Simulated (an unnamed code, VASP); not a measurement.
# SnS2 (Berndtite-2T): VASP beside the unnamed code

One calculation is typed for both programs; each brings its own data sets. How far apart do they land? The cell is taken from a series of runs on this material, whose earlier steps may have relaxed, scaled, displaced or heated it; both programs get it as it stands.

Method: plane waves, with VASP 6.6.1 beside it; PBE with D3(BJ), in the unnamed code.

## Step 1: Set-up

The structure is trigonal, space group P-3m1 (No. 164). The conventional cell has a = 3.667 Å, b = 3.667 Å, c = 5.865 Å, α = 90.00°, β = 90.00°, γ = 120.00°. Nearest to S lie 3 Sn at 2.58 Å. Nearest to Sn lie 6 S at 2.58 Å. Farther neighbours and most contacts between anions are not listed.

Structure file:

```xyz
3
Lattice="3.6666 0.0000 0.0000 -1.8333 3.1754 0.0000 0.0000 0.0000 5.8647" Properties=species:S:1:pos:R:3 pbc="T T T"
S     0.0000    2.1169    1.4808
S     1.8333    1.0585    4.3839
Sn    0.0000    0.0000    0.0000
```

## Step 2: VASP: zone-centre phonons, PBE with D3(BJ)

Second derivatives magnify differences that forces hide, and they need a tight electronic threshold.

Lines of VASP's logs that name or quote its potential files are left out.

INCAR reads:

```
SYSTEM = SnS2
PREC = Accurate
ENCUT = 500
EDIFF = 1E-08
NELM = 120
ISMEAR = 0
SIGMA = 0.01
LREAL = .FALSE.
ALGO = Normal
GGA = PE
IVDW = 12
NBANDS = 19
LORBIT = 11
LWAVE = .FALSE.
LCHARG = .FALSE.
ISIF = 2
IBRION = 6
NFREE = 2
POTIM = 0.015
NSW = 1
LASPH = .TRUE.
GGA_COMPAT = .FALSE.
EFERMI = MIDGAP
KPAR = 2
```

POSCAR reads:

```
SnS2
1.0
    3.6666489631      0.0000000000      0.0000000000
   -1.8333244816      3.1754111488      0.0000000000
    0.0000000000      0.0000000000      5.8647153509
S Sn
2 1
Direct
    0.3333333333      0.6666666667      0.2524877838
    0.6666666667      0.3333333333      0.7475122162
    0.0000000000      0.0000000000      0.0000000000
```

KPOINTS reads:

```
Automatic mesh
0
Gamma
12 12 8
0 0 0
```

PAW data sets: S and Sn_d (PBE family, release 64).

Command:

```
$ mpirun -np 2 vasp_std
```

Numbers of over 12 decimals in the logs are rounded to 6 here.

The program printed:

```text
[banner, memory and clock lines left out]
running    2 mpi-ranks, on    1 nodes
 distrk:  each k-point on    1 cores,    2 groups
 distr:  one band on    1 cores,    1 groups

 POSCAR found type information on POSCAR S Sn
 POSCAR found :  2 types and       3 ions
 LDA part: xc-table for (Slater+PW92), standard interpolation
 POSCAR, INCAR and KPOINTS ok, starting setup
 FFT: planning ... GRIDC
 FFT: planning ... GRID_SOFT
 FFT: planning ... GRID
 WAVECAR not read
 entering main loop
       N       E                     dE             d eps       ncg     rms          rms(c)
DAV:   1     0.209436166439E+03    0.20944E+03   -0.12291E+04  5031   0.160E+03
DAV:   2     0.110794501008E+02   -0.19836E+03   -0.19176E+03  5331   0.398E+02
DAV:   3    -0.127400132743E+02   -0.23819E+02   -0.23099E+02  6079   0.121E+02
DAV:   4    -0.136397582653E+02   -0.89974E+00   -0.89760E+00  6191   0.245E+01
DAV:   5    -0.136635041636E+02   -0.23746E-01   -0.23743E-01  7158   0.405E+00    0.860E+00
DAV:   6    -0.131856156975E+02    0.47789E+00   -0.10295E+00  7600   0.111E+01    0.622E+00
DAV:   7    -0.131628054076E+02    0.22810E-01   -0.28747E-01  6011   0.342E+00    0.208E+00
DAV:   8    -0.131624219664E+02    0.38344E-03   -0.26900E-02  6624   0.162E+00    0.644E-01
DAV:   9    -0.131628218270E+02   -0.39986E-03   -0.28454E-03  5821   0.411E-01    0.161E-01
DAV:  10    -0.131628156409E+02    0.61861E-05   -0.37558E-04  6465   0.136E-01    0.751E-02
DAV:  11    -0.131628689026E+02   -0.53262E-04   -0.81277E-05  5446   0.562E-02    0.239E-02
DAV:  12    -0.131628686281E+02    0.27450E-06   -0.36447E-06  6622   0.135E-02    0.155E-02
DAV:  13    -0.131628705666E+02   -0.19384E-05   -0.39215E-06  5422   0.143E-02    0.574E-03
DAV:  14    -0.131628705704E+02   -0.38467E-08   -0.10543E-07  6405   0.232E-03    0.139E-03
DAV:  15    -0.131628705468E+02    0.23589E-07   -0.22545E-08  4718   0.127E-03    0.624E-04
DAV:  16    -0.131628705491E+02   -0.22542E-08   -0.64781E-09  4560   0.557E-04
   1 F= -.14138054E+02 E0= -.14138054E+02  d E =0.000000E+00
[... from here on, the cycles between the ionic steps are left out ...]
   2 F= -.14137607E+02 E0= -.14137607E+02  d E =0.000000E+00
   3 F= -.14137607E+02 E0= -.14137607E+02  d E =0.000000E+00
   4 F= -.14136835E+02 E0= -.14136835E+02  d E =0.000000E+00
   5 F= -.14137061E+02 E0= -.14137061E+02  d E =0.000000E+00
   6 F= -.14137361E+02 E0= -.14137361E+02  d E =0.000000E+00
   7 F= -.14137361E+02 E0= -.14137361E+02  d E =0.000000E+00
   8 F= -.14136127E+02 E0= -.14136127E+02  d E =0.000000E+00
 Finite differences progress:
  Degree of freedom:   4/  4
  Displacement:        1/  2
  Total:               7/  8
 bond charge predicted
       N       E                     dE             d eps       ncg     rms          rms(c)
DAV:   1    -0.131490861911E+02    0.11854E-01   -0.43387E+00  6514   0.119E+01    0.591E-01
DAV:   2    -0.131609824415E+02   -0.11896E-01   -0.14007E-01  7232   0.269E+00    0.243E-01
DAV:   3    -0.131610578095E+02   -0.75368E-04   -0.31234E-03  6072   0.467E-01    0.103E-01
DAV:   4    -0.131609763214E+02    0.81488E-04   -0.20332E-04  7296   0.105E-01    0.625E-02
DAV:   5    -0.131609375128E+02    0.38809E-04   -0.11716E-04  5820   0.805E-02    0.372E-02
DAV:   6    -0.131609396401E+02   -0.21273E-05   -0.23544E-05  6713   0.352E-02    0.300E-02
DAV:   7    -0.131609402416E+02   -0.60148E-06   -0.64656E-06  5377   0.149E-02    0.273E-03
DAV:   8    -0.131609404011E+02   -0.15946E-06   -0.53819E-07  5940   0.612E-03    0.628E-03
DAV:   9    -0.131609404091E+02   -0.80668E-08   -0.35697E-08  5864   0.136E-03
   9 F= -.14136127E+02 E0= -.14136127E+02  d E =0.000000E+00
 Finite differences progress:
  Degree of freedom:   4/  4
  Displacement:        2/  2
  Total:               8/  8
```

Parts of OUTCAR (step 2):

```text
ion  position               nearest neighbor table
   1  0.333  0.667  0.252-   3 2.58   3 2.58   3 2.58
   2  0.667  0.333  0.748-   3 2.58   3 2.58   3 2.58
   3  0.000  0.000  0.000-   1 2.58   2 2.58   2 2.58   1 2.58   2 2.58   1 2.58

  LATTYP: Found a hexagonal cell.
 ALAT       =     3.6666489631
 C/A-ratio  =     1.5994755456

 Subroutine GETGRP returns: Found 12 space group operations
 (whereof 12 operations were pure point group operations)

The static configuration has the point symmetry D_3d.

 Found    131 irreducible k-points:

   k-points           NKPTS =    131   k-points in BZ     NKDIM =    131   number of bands    NBANDS=     19

   dimension x,y,z NGX =    28 NGY =   28 NGZ =   48
   dimension x,y,z NGXF=    56 NGYF=   56 NGZF=   96

   ENCUT  =  500.0 eV  36.75 Ry    6.06 a.u.   6.69  6.69 10.69*2*pi/ulx,y,z

   NELECT =      26.0000    total number of electrons

 k-points in reciprocal lattice and weights: Automatic mesh
   0.00000000  0.00000000  0.00000000       0.001
   0.08333333 -0.00000000  0.00000000       0.005
   0.16666667  0.00000000  0.00000000       0.005
   0.25000000 -0.00000000  0.00000000       0.005
   0.33333333  0.00000000  0.00000000       0.005
   0.41666667  0.00000000  0.00000000       0.005
   0.50000000 -0.00000000  0.00000000       0.003
   0.08333333  0.08333333  0.00000000       0.005
   0.16666667  0.08333333  0.00000000       0.010
[...]
0.33333333  0.25000000  0.50000000       0.010
   0.33333333  0.33333333  0.50000000       0.002

 Edisp (eV)   -0.97519

 average (electrostatic) potential at core
       1 -85.7854       2 -85.8701       3-101.8711

 E-fermi :   5.3569

 k-point     1 :       0.0000    0.0000    0.0000
  band No.  band energies     occupation
    ...
      9       3.9997      2.00000
     10       3.9997      2.00000
     11       4.2836      2.00000
     12       4.2836      2.00000
     13       4.6702      2.00000
     14       6.4810      0.00000
     15       8.2813      0.00000
     16      10.0523      0.00000
     17      10.0523      0.00000
     18      13.6315      0.00000
    ...

 k-point     2 :       0.0833   -0.0000    0.0000
  band No.  band energies     occupation
    ...
      9       3.2946      2.00000
     10       3.7111      2.00000
     11       4.0008      2.00000
     12       4.4299      2.00000
     13       4.6798      2.00000
     14       6.9402      0.00000
     15       8.6771      0.00000
     16       9.8417      0.00000
     17      10.1933      0.00000
     18      13.5022      0.00000
    ...

 k-point     3 :       0.1667    0.0000    0.0000
  band No.  band energies     occupation
    ...
      9       2.1671      2.00000
     10       3.2560      2.00000
     11       3.2676      2.00000
     12       4.5173      2.00000
     13       4.6274      2.00000
     14       7.4357      0.00000
     15       9.0881      0.00000
     16      10.0782      0.00000
     17      10.5047      0.00000
     18      12.5324      0.00000
    ...

 Edisp (eV)   -0.97519

  Total      -0.05823    -0.05823    -0.15664     0.00000     0.00000     0.00000
  in kB      -1.36635    -1.36635    -3.67536     0.00000     0.00000     0.00000
  external pressure =       -2.14 kB  Pullay stress =        0.00 kB

  energy-cutoff  :      500.00
  volume of cell :       68.28
      direct lattice vectors                 reciprocal lattice vectors
     3.666648963  0.000000000  0.000000000     0.272728590  0.157459925  0.000000000
    -1.833324482  3.175411149  0.000000000     0.000000000  0.314919849  0.000000000
     0.000000000  0.000000000  5.864715351     0.000000000  0.000000000  0.170511259

 POSITION                                       TOTAL-FORCE (eV/Angst)
 -----------------------------------------------------------------------------------
     -0.00000      2.11694      1.48077         0.000000      0.000000     -0.134968
      1.83332      1.05847      4.38395        -0.000000     -0.000000     -0.122230
      0.00000      0.00000     -0.01500        -0.000000      0.000000      0.257197
 -----------------------------------------------------------------------------------
    total drift:                                0.000000      0.000000     -0.000131

  FREE ENERGIE OF THE ION-ELECTRON SYSTEM (eV)
  ---------------------------------------------------
  free  energy   TOTEN  =       -14.1361270390 eV

  energy  without entropy=      -14.1361270390  energy(sigma->0) =      -14.13612704

 Eigenvectors and eigenvalues of the dynamical matrix
 ----------------------------------------------------

   1 f  =   10.032688 THz    63.037237 2PiTHz  334.654447 cm-1    41.491845 meV
             X         Y         Z           dx          dy          dz
     -0.000000  2.116941  1.480769    -0.000000   -0.000000   -0.569766
      1.833324  1.058470  4.383946    -0.000000   -0.000000   -0.569766
      0.000000  0.000000  0.000000     0.000000    0.000000    0.592227

   2 f  =    9.195929 THz    57.779726 2PiTHz  306.743176 cm-1    38.031290 meV
             X         Y         Z           dx          dy          dz
     -0.000000  2.116941  1.480769     0.000000    0.000000   -0.707107
      1.833324  1.058470  4.383946    -0.000000   -0.000000    0.707107
      0.000000  0.000000  0.000000    -0.000000    0.000000   -0.000000

   3 f  =    6.108266 THz    38.379368 2PiTHz  203.749825 cm-1    25.261747 meV
             X         Y         Z           dx          dy          dz
     -0.000000  2.116941  1.480769    -0.521798    0.477208   -0.000000
      1.833324  1.058470  4.383946     0.521798   -0.477208    0.000000
      0.000000  0.000000  0.000000     0.000000   -0.000000    0.000000

   4 f  =    6.108266 THz    38.379368 2PiTHz  203.749825 cm-1    25.261747 meV
             X         Y         Z           dx          dy          dz
     -0.000000  2.116941  1.480769     0.477208    0.521798    0.000000
      1.833324  1.058470  4.383946    -0.477208   -0.521798   -0.000000
      0.000000  0.000000  0.000000     0.000000   -0.000000    0.000000

   5 f  =    5.993807 THz    37.660200 2PiTHz  199.931880 cm-1    24.788383 meV
             X         Y         Z           dx          dy          dz
     -0.000000  2.116941  1.480769     0.420050   -0.384163    0.000000
      1.833324  1.058470  4.383946     0.420050   -0.384163   -0.000000
      0.000000  0.000000  0.000000    -0.437779    0.400379   -0.000000

   6 f  =    5.993807 THz    37.660200 2PiTHz  199.931880 cm-1    24.788383 meV
             X         Y         Z           dx          dy          dz
     -0.000000  2.116941  1.480769     0.384163    0.420050    0.000000
      1.833324  1.058470  4.383946     0.384163    0.420050   -0.000000
      0.000000  0.000000  0.000000    -0.400379   -0.437779    0.000000

   7 f/i=    0.000196 THz     0.001230 2PiTHz    0.006529 cm-1     0.000809 meV
             X         Y         Z           dx          dy          dz
     -0.000000  2.116941  1.480769    -0.000000   -0.000000    0.418767
      1.833324  1.058470  4.383946    -0.000000   -0.000000    0.418767
      0.000000  0.000000  0.000000    -0.000000   -0.000000    0.805771

   8 f/i=    0.007551 THz     0.047446 2PiTHz    0.251881 cm-1     0.031229 meV
             X         Y         Z           dx          dy          dz
     -0.000000  2.116941  1.480769     0.418542    0.028282    0.000000
      1.833324  1.058470  4.383946     0.418542    0.028282    0.000000
      0.000000  0.000000  0.000000     0.803182    0.054274    0.000000

   9 f/i=    0.007551 THz     0.047446 2PiTHz    0.251881 cm-1     0.031229 meV
             X         Y         Z           dx          dy          dz
     -0.000000  2.116941  1.480769     0.028282   -0.418542   -0.000000
      1.833324  1.058470  4.383946     0.028282   -0.418542   -0.000000
      0.000000  0.000000  0.000000     0.054274   -0.803182   -0.000000

 ELASTIC MODULI CONTR FROM IONIC RELAXATION (kBar)
 Direction    XX          YY          ZZ          XY          YZ          ZX
 --------------------------------------------------------------------------------
 XX        -173.6499   -168.1551   -397.1713      0.0000     30.6467     -0.0000
 YY        -168.1551   -173.6499   -397.1713      0.0000    -30.6467      0.0000
 ZZ        -397.1713   -397.1713   -923.0115      0.0000     -0.0000     -0.0000
 XY           0.0000      0.0000      0.0000     -2.7474      0.0000     30.6467
 YZ          30.6467    -30.6467     -0.0000      0.0000   -341.8555      0.0000
 ZX          -0.0000      0.0000     -0.0000     30.6467      0.0000   -341.8557
 --------------------------------------------------------------------------------

 total charge
# of ion       s       p       d       tot
------------------------------------------
    1        1.367   2.333   0.000   3.699
    2        1.367   2.333   0.000   3.699
    3        1.022   1.029  10.138  12.190
--------------------------------------------------
tot          3.755   5.694  10.138  19.588

[... 3 further parts left out ...]
```

Levels, forces or a CONTCAR printed for this step are those of its last displaced cell, not of the structure at rest.

[end of part 1 of 2]

[Lines on the potential files, build, host, timing and source positions are cut from VASP's logs without a mark.]

[Logs are printed without paths, hosts, clocks, repeated set-up lines and the standing remarks that a program may print on its own settings, such as how far it seeks lower states.]

[Hosts, paths, dates, database ids (printed as entryN), source tags and the programs' standing remarks are cut or masked in the printed files.]

[VASP runs that did not converge can be left out without a line of their own.]
